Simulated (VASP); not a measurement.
# YB6: energy above the fitted minimum against volume, fitted and tested on a withheld row

The database entry behind the starting cell differs from later determinations by our own check (about 0.3 % long, ideal inner coordinate), so it need not match the best structure at ambient conditions.

System: YB6, 1 Y and 6 B in the cell, space group Pm-3m. From the study “YB6 with LDA: from relaxation to properties”.

Method: Birch-Murnaghan fit, LDA; plane waves and PAW (VASP 6.6.1). Spin-orbit coupling is left out; it would split some degenerate bands. With an odd electron count and no spin the cell is a metal by construction. Modes at Γ alone can't show that the crystal is stable at other wave vectors. No search among competing phases was made, and a listed structure need not be the one stable at ambient conditions. All values are for a static lattice at zero temperature.

Results; the value marked ? is withheld:

```csv
volume (Å³/atom),energy above the fitted minimum (eV/atom)
8.8747,0.02214
9.0635,0.00958
9.2523,0.00235
9.4411,0.00000
9.6299,0.00210
9.8188,?
10.008,0.01814
```

Choose a law, fit it, and give the withheld energy above the fitted minimum (volume = 9.8188 Å³/atom).

**Law.** Energy against volume follows the Birch–Murnaghan form, which is a polynomial in the Eulerian strain: third order, a cubic in t = (V/9.4411)^(−2/3) − 1. In symbols, E = c0 + c1 t + c2 t² + c3 t³, with energy above the fitted minimum in eV/atom.

**Fit.** Least squares on 6 rows gives c0 = 2.1095e-6, c1 = 0.0045062, c2 = 12.4923 and c3 = -2.68154.

```csv
volume (Å³/atom),t,computed,fit,computed − fit
8.8747,0.042108,0.02214,0.022141,-0.000001
9.0635,0.027585,0.00958,0.009576,0.000004
9.2523,0.013558,0.00235,0.002353,-0.000003
9.4411,0,0.00000,0.000002,-0.000002
9.6299,-0.013113,0.00210,0.002097,0.000003
10.008,-0.038129,0.01814,0.018140,0.000000
```

The slope vanishes at t = -1.80e-4, so the minimum lies at V = 9.4411 × (1 + t)^(−3/2) = 9.444 Å³/atom. There B = V d²E/dV² = (4/9)(1 + t)² (d²E/dt²) / V = 188 GPa.

**Prediction.** At volume = 9.8188 Å³/atom, t = -0.025812, so the law predicts 0.008255 eV/atom. The computed value is 0.00826 eV/atom, within one unit of its last digit of the prediction. The row lies between fitted rows, so this is an interpolation. The miss is of the size of the rounding of the printed values.

Measured cost of this study's runs, whether or not they are used above (VASP, LDA, YB6, 7 atoms, cutoff 420 eV), all on 4 MPI ranks of Intel Xeon 6975P-C (Granite Rapids), shared host:

| run | k-mesh | runs | wall time |
| --- | --- | --- | --- |
| cell relaxation | 6×6×6 | 2 | 6.2 to 23 s each |
| SCF | 6×6×6 | 8 | 4.6 to 6.2 s each |
| SCF and bands | 6×6×6 | 1 | 14 s |
| SCF and DOS | 8×8×8 | 1 | 13 s |
| DFPT phonons | 8×8×8 | 1 | 2.5 min |

[Lines on the potential files, build, host, timing and source positions are cut from VASP's logs without a mark.]

[Logs are printed without paths, hosts, clocks, repeated set-up lines and the standing remarks that a program may print on its own settings, such as how far it seeks lower states.]

[Hosts, paths, dates, database ids (printed as entryN), source tags and the programs' standing remarks are cut or masked in the printed files.]

[A measured line is paired with the nearest computed mode of its activity, which favours agreement.]

[In band tables of VASP the shares of atoms and orbitals are scaled to a sum of 1 inside the atoms' spheres.]
